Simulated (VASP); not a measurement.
# MnSO4 in VASP: single point with PBEsol+U

Aim: the single point of MnSO4 with PBEsol+U.

Program: VASP 6.6.1. These are calculated values, not measurements. Logs are shortened: lines on timing, memory, paths and dates and some standing lists are left out, and cuts for length are marked.

**1. The cell of the first run**

The cell holds a repeated cell, 48 atoms: a = 10.622 Å, b = 8.647 Å, c = 9.686 Å, α = 70.56°, β = 50.14°, γ = 59.30°.

**2. Single point, PBEsol+U, collinear spin, antiferromagnetic start**

Contents of INCAR:

```
PREC = Accurate ; ENCUT = 520
EDIFF = 1E-6 ; ISMEAR = 0
SIGMA = 0.01 ; LREAL = Auto
LASPH = T ; NELM = 150
ALGO = Normal ; ISIF = 2
LWAVE = F ; LCHARG = F
ISPIN = 2 ; MAGMOM = 5 5 5 5 -5 -5 -5 -5 0 0 0 0 0 0 0 0 0 0 0 0 0 0 0 0 0 0 0 0 0 0 0 0 0 0 0 0 0 0 0 0 0 0 0 0 0 0 0 0
LORBIT = 11 ; NUPDOWN = 0.0
LMAXMIX = 4 ; LDAU = T
LDAUTYPE = 2 ; LDAUL = 2 -1 -1
LDAUU = 4 0 0 ; LDAUJ = 0 0 0
LDAUPRINT = 1 ; GGA = PS
NBANDS = 206
```

Contents of KPOINTS:

```
regular mesh
0
Gamma
  1 1 1
```

Contents of POSCAR:

```
MnSO4
1.0
    0.0000000000      8.1201231900      6.8478951600
    5.2798431200     -0.0000001400      6.8478953300
    5.2798431200      8.1201233300     -0.0000001700
Mn S O
8 8 32
Direct
   -0.0002190000      0.0003190000      0.0002580000
   -0.0002620000      0.0002890000      0.5001330000
    0.4999040000      0.5001560000      0.0001590000
    0.4998800000      0.5002700000      0.5002440000
    0.2497590000      0.2502350000      0.2505000000
    0.2491280000      0.2508500000      0.7499100000
    0.7505540000      0.7496940000      0.2503030000
    0.7506020000      0.7494440000      0.7493460000
    0.0491910000      0.7014920000      0.2984220000
    0.0527530000      0.7020020000      0.7983500000
    0.5532310000      0.2017940000      0.2982000000
    0.5484550000      0.2025270000      0.7978600000
    0.4514080000      0.7976840000      0.2023610000
    0.4467670000      0.7986070000      0.7019430000
    0.9469530000      0.2982710000      0.2018620000
    0.9508160000      0.2985910000      0.7016290000
    0.0079030000      0.2378210000      0.0311260000
    0.0104940000      0.2353990000      0.5337900000
    0.5112400000      0.7342730000      0.0346040000
    0.5082970000      0.7364630000      0.5315360000
    0.4914900000      0.2640980000      0.4686150000
    0.4889700000      0.2656270000      0.9655740000
    0.9892340000      0.7650520000      0.4662010000
    0.9917340000      0.7628530000      0.9689460000
    0.2206590000      0.5336470000      0.2352620000
    0.2238120000      0.5315670000      0.7360720000
    0.7237400000      0.0311210000      0.2373710000
    0.7196730000      0.0346410000      0.7342810000
    0.2800810000      0.9654100000      0.2658830000
    0.2761600000      0.9691520000      0.7630260000
    0.7759900000      0.4688350000      0.2642320000
    0.7793040000      0.4663660000      0.7649510000
    0.0861740000      0.3389980000      0.1611450000
    0.0892950000      0.3418890000      0.6585210000
    0.5899140000      0.8403920000      0.1597920000
    0.5859590000      0.8396970000      0.6608430000
    0.0872270000      0.8421140000      0.1570720000
    0.0932510000      0.8411830000      0.6595400000
    0.5945040000      0.3401570000      0.1585750000
    0.5865000000      0.3438550000      0.6567530000
    0.4141040000      0.1607020000      0.3391600000
    0.4095370000      0.1604340000      0.8406210000
    0.9106990000      0.6582270000      0.3414890000
    0.9136630000      0.6608470000      0.8392820000
    0.4137920000      0.6560980000      0.3432570000
    0.4059890000      0.6598130000      0.8411470000
    0.9063620000      0.1589330000      0.3404460000
    0.9131280000      0.1576800000      0.8426570000
```

Potentials or basis: VASP PAW PBE potentials, release 64 (Mn_pv, S, O).

Run with:

```console
$ cat potpaw_PBE.64/Mn_pv/POTCAR potpaw_PBE.64/S/POTCAR potpaw_PBE.64/O/POTCAR > POTCAR
$ mpirun -np 1 vasp_gam > vasp.out
```

OUTCAR:

```text
PREC = Accurate
   ENCUT = 520
   EDIFF = 1E-6
   ISMEAR = 0
   LREAL = Auto
   LASPH = T
   NELM = 150
   ISIF = 2
   ISPIN = 2
   LORBIT = 11
   NUPDOWN = 0.0
   GGA = PS

 ion  position               nearest neighbor table
   1  1.000  0.000  0.000-  48 2.04  37 2.04  27 2.22  30 2.22  17 2.22  24 2.22
   2  1.000  0.000  0.500-  38 2.10  47 2.10  18 2.23  28 2.23  23 2.23  29 2.23
   3  0.500  0.500  0.000-  46 2.10  39 2.10  25 2.23  19 2.23  32 2.23  22 2.23
   4  0.500  0.500  0.500-  45 2.03  40 2.03  20 2.21  26 2.21  31 2.22  21 2.22
   5  0.250  0.250  0.251-  33 2.12  41 2.12  18 2.27  25 2.27  29 2.28  22 2.28
   6  0.249  0.251  0.750-  34 2.09  42 2.09  17 2.27  26 2.27  30 2.27  21 2.27
   7  0.751  0.750  0.250-  43 2.09  35 2.09  24 2.27  31 2.27  27 2.27  20 2.27
   8  0.751  0.749  0.749-  44 2.12  36 2.12  23 2.27  32 2.27  28 2.28  19 2.28
   9  0.049  0.701  0.298-  43 1.47  37 1.48  23 1.50  25 1.50
  10  0.053  0.702  0.798-  38 1.47  44 1.47  24 1.51  26 1.51
  11  0.553  0.202  0.298-  39 1.47  41 1.47  27 1.51  21 1.51
  12  0.548  0.203  0.798-  42 1.46  40 1.49  28 1.50  22 1.50
  13  0.451  0.798  0.202-  35 1.47  45 1.49  29 1.50  19 1.50
  14  0.447  0.799  0.702-  46 1.47  36 1.47  30 1.51  20 1.51
  15  0.947  0.298  0.202-  47 1.47  33 1.47  17 1.51  31 1.51
  16  0.951  0.299  0.702-  34 1.47  48 1.48  18 1.50  32 1.50
  17  0.008  0.238  0.031-  15 1.51   1 2.22   6 2.27
[... 17 lines left out ...]
  35  0.590  0.840  0.160-  13 1.47   7 2.09
  36  0.586  0.840  0.661-  14 1.47   8 2.12
  37  0.087  0.842  0.157-   9 1.48   1 2.04
  38  0.093  0.841  0.660-  10 1.47   2 2.10
[... 8 lines left out ...]
  47  0.906  0.159  0.340-  15 1.47   2 2.10
  48  0.913  0.158  0.843-  16 1.48   1 2.04

  LATTYP: Found a face centered orthorhombic cell.
 ALAT       =    10.5596862400
 B/A-ratio  =     1.2969884094
 C/A-ratio  =     1.5379478415

  Lattice vectors:

 A1 = (   0.0000000000,   8.1201234700,  -6.8478955000)
 A2 = (   5.2798431200,   8.1201233300,  -0.0000001700)
 A3 = (   5.2798431200,   0.0000001400,  -6.8478953300)

Analysis of symmetry for initial positions (statically):
=====================================================================
 Subroutine PRICEL returns:
 Original cell was already a primitive cell.

 Routine SETGRP: Setting up the symmetry group for a
 face centered orthorhombic supercell.

 Subroutine GETGRP returns: Found  1 space group operations
 (whereof  1 operations were pure point group operations)
 out of a pool of  8 trial point group operations.

The static configuration has the point symmetry C_1 .

Analysis of symmetry for dynamics (positions and initial velocities):
=====================================================================
 Subroutine PRICEL returns:
 Original cell was already a primitive cell.

[... 503 lines left out ...]

  energy without entropy =     -342.21497601  energy(sigma->0) =     -342.21497601

 E-fermi :   2.4434     XC(G=0): -10.0879

 val. band max:        2.7309452714   @ k =   0.0000   0.0000   0.0000
 cond. band min:       6.6794849380   @ k =   0.0000   0.0000   0.0000
 fundamental gap:      3.9485396666
 Fermi energy:         2.8607660778

 spin component 1

 k-point     1 :       0.0000    0.0000    0.0000
  band No.  band energies     occupation
      1     -46.0642      1.00000
      2     -46.0594      1.00000
      3     -46.0517      1.00000
      4     -46.0470      1.00000
      5     -45.9858      1.00000
      6     -45.9742      1.00000
[... 176 lines left out ...]
    183       7.8104      0.00000
    184       7.8144      0.00000
 Fermi energy:         2.4433749702

 spin component 2

 k-point     1 :       0.0000    0.0000    0.0000
  band No.  band energies     occupation
      1     -46.3108      1.00000
      2     -46.3107      1.00000
      3     -46.2942      1.00000
      4     -46.2942      1.00000
      5     -46.2218      1.00000
      6     -46.2215      1.00000
[... 176 lines left out ...]
    183       8.0620      0.00000
    184       8.0724      0.00000
 [bands above 184 left out]

------------------------ aborting loop because EDIFF is reached ----------------------------------------

  FORCE on cell =-STRESS in cart. coord.  units (eV):
  Direction    XX          YY          ZZ          XY          YZ          ZX
  --------------------------------------------------------------------------------------
  -------------------------------------------------------------------------------------
  Total       -3.0582709     -0.9147704     -6.6346938      0.0368581      1.8123092     -0.0040250
  in kB       -8.3447971     -2.4960424    -18.1034237      0.1005711      4.9450663     -0.0109826
  external PRESSURE =      -9.6480877 kB  Pullay stress =       0.0000000 kB

 VOLUME and BASIS-vectors are now :
 -----------------------------------------------------------------------------
  energy-cutoff  :      520.00
  volume of cell :      587.18
      direct lattice vectors                 reciprocal lattice vectors
     0.000000000  8.120123190  6.847895160    -0.094699783  0.061575421  0.073015136
     5.279843120 -0.000000140  6.847895330     0.094699783 -0.061575418  0.073015133
     5.279843120  8.120123330 -0.000000170     0.094699783  0.061575418 -0.073015133

 POSITION                                       TOTAL-FORCE (eV/Angst)
 -----------------------------------------------------------------------------------
      0.00305      8.12044      6.84858        -0.003287      0.001800     -0.000891
      2.64215     12.17914      6.84808        -0.000602     -0.002430      0.000072
      2.64158      4.06057      6.84831        -0.001077     -0.000006     -0.001428
      5.28256      8.12113      6.84892        -0.000286      0.003315     -0.000978
      2.64380      4.06216      3.42391        -0.018355      0.002714      0.006893
      5.28386      8.11231      3.42380        -0.010397      0.016075      0.026146
[... 40 lines left out ...]
      2.63664     10.12423      7.29503        -0.021210      0.075995      0.143885
      5.28162     14.25719      7.33278        -0.013512     -0.901496      0.790966
 -----------------------------------------------------------------------------------
    total drift:                               -0.003269      0.000758      0.007079

  FREE ENERGIE OF THE ION-ELECTRON SYSTEM (eV)
  ---------------------------------------------------
  free  energy   TOTEN  =      -342.2149760102 eV

  energy  without entropy=     -342.2149760102  energy(sigma->0) =     -342.21497601

 total charge

# of ion       s       p       d       tot
------------------------------------------
    1        0.179   6.169   4.947  11.296
    2        0.168   6.152   4.928  11.248
    3        0.168   6.152   4.928  11.249
    4        0.182   6.174   4.952  11.308
    5        0.161   6.139   4.914  11.214
    6        0.165   6.146   4.920  11.231
[... 40 lines left out ...]
   47        1.576   3.588   0.000   5.163
   48        1.574   3.581   0.000   5.155
--------------------------------------------------
tot         61.373 181.826  39.422 282.620

 magnetization (x)

# of ion       s       p       d       tot
------------------------------------------
    1        0.023   0.021   4.589   4.633
    2        0.022   0.020   4.605   4.647
    3        0.022   0.020   4.604   4.647
    4        0.023   0.022   4.585   4.629
    5       -0.023  -0.019  -4.612  -4.654
    6       -0.023  -0.020  -4.608  -4.650
[... 40 lines left out ...]
   47        0.003   0.004   0.000   0.007
   48        0.003   0.004   0.000   0.008
--------------------------------------------------
tot          0.018   0.043  -0.057   0.004
```

It took 9.5 min on 1 thread of Intel Xeon Platinum 8259CL at 2.50GHz (Skylake/Cascade Lake), shared host; peak memory 1 GiB.

Results:

```
Free energy                                           : -342.2150 eV
Pressure                                              : -1.0 GPa
Largest force                                         : 1.375 eV/Å
Net moment                                            : 0.00 μB per cell
Site moments                                          : Mn +4.63, +4.65, -4.65 (each value once); S +0.00; O +0.00, -0.01, +0.01 (each value once) μB
Valence electrons inside the program's atomic spheres : Mn 11.30, 11.25, 11.31, 11.21, 11.23 (each value once); S 3.48; O 5.13, 5.14, 5.16, 5.17, 5.15 (each value once)
```

Forces on the atoms (eV/Å):
```
Mn  -0.003  0.002 -0.001
Mn  -0.001 -0.002  0.000
Mn  -0.001  0.000 -0.001
Mn   0.000  0.003 -0.001
Mn  -0.018  0.003  0.007
Mn  -0.010  0.016  0.026
Mn   0.008 -0.011 -0.025
Mn   0.029 -0.007 -0.007
S   -0.039 -0.451  0.802
S   -0.080  0.460  0.002
S    0.044  0.457  0.002
S    0.008 -0.513  0.921
S   -0.028  0.525 -0.912
S   -0.059 -0.461 -0.010
S    0.097 -0.456  0.006
S    0.019  0.429 -0.805
O    0.226  0.211  0.197
O   -0.100 -0.076  0.165
O   -0.103 -0.117  0.197
O    0.320  0.237  0.260
O   -0.320 -0.240 -0.252
O    0.113  0.110 -0.189
O    0.099  0.090 -0.163
O   -0.237 -0.215 -0.200
O   -0.077  0.081 -0.185
O    0.329 -0.239 -0.257
O    0.249 -0.213 -0.215
O   -0.117  0.112 -0.190
O    0.119 -0.115  0.179
O   -0.247  0.218  0.215
O   -0.334  0.242  0.258
O    0.086 -0.078  0.183
O   -0.005  0.165 -0.040
O   -0.004 -0.037  0.010
O   -0.001 -0.032  0.043
O    0.009  0.168 -0.036
O    0.020  0.902 -0.793
O    0.020 -0.072 -0.146
O    0.006 -0.067 -0.148
O   -0.007  1.038 -0.891
O   -0.004 -0.168  0.035
O   -0.011  0.031 -0.049
O    0.004  0.038 -0.006
O    0.006 -0.165  0.045
O    0.022 -1.047  0.891
O    0.009  0.069  0.145
O   -0.021  0.076  0.144
O   -0.014 -0.901  0.791
```

Eigenvalues of the final occupation matrices:
```csv
site,spin,trace,eigenvalues
site 1 d,1,4.78,0.94 0.94 0.95 0.97 0.98
site 1 d,2,0.18,0.01 0.02 0.02 0.06 0.08
site 2 d,1,4.78,0.94 0.94 0.95 0.97 0.98
site 2 d,2,0.17,0.01 0.01 0.02 0.05 0.07
site 3 d,1,4.78,0.94 0.94 0.95 0.97 0.98
site 3 d,2,0.17,0.01 0.01 0.02 0.05 0.07
site 4 d,1,4.78,0.94 0.94 0.95 0.97 0.98
site 4 d,2,0.19,0.01 0.02 0.02 0.06 0.09
site 5 d,1,0.15,0.01 0.01 0.02 0.05 0.07
site 5 d,2,4.78,0.94 0.94 0.95 0.97 0.98
site 6 d,1,0.16,0.01 0.01 0.02 0.05 0.07
site 6 d,2,4.78,0.94 0.94 0.95 0.97 0.98
```

Caveat: the k points lie up to 0.85 Å⁻¹ apart, too coarse for converged energies, forces and pressures; the PAW data sets were made with another functional, which shifts forces and pressure a little; the total moment is fixed, so each spin has its own Fermi level.
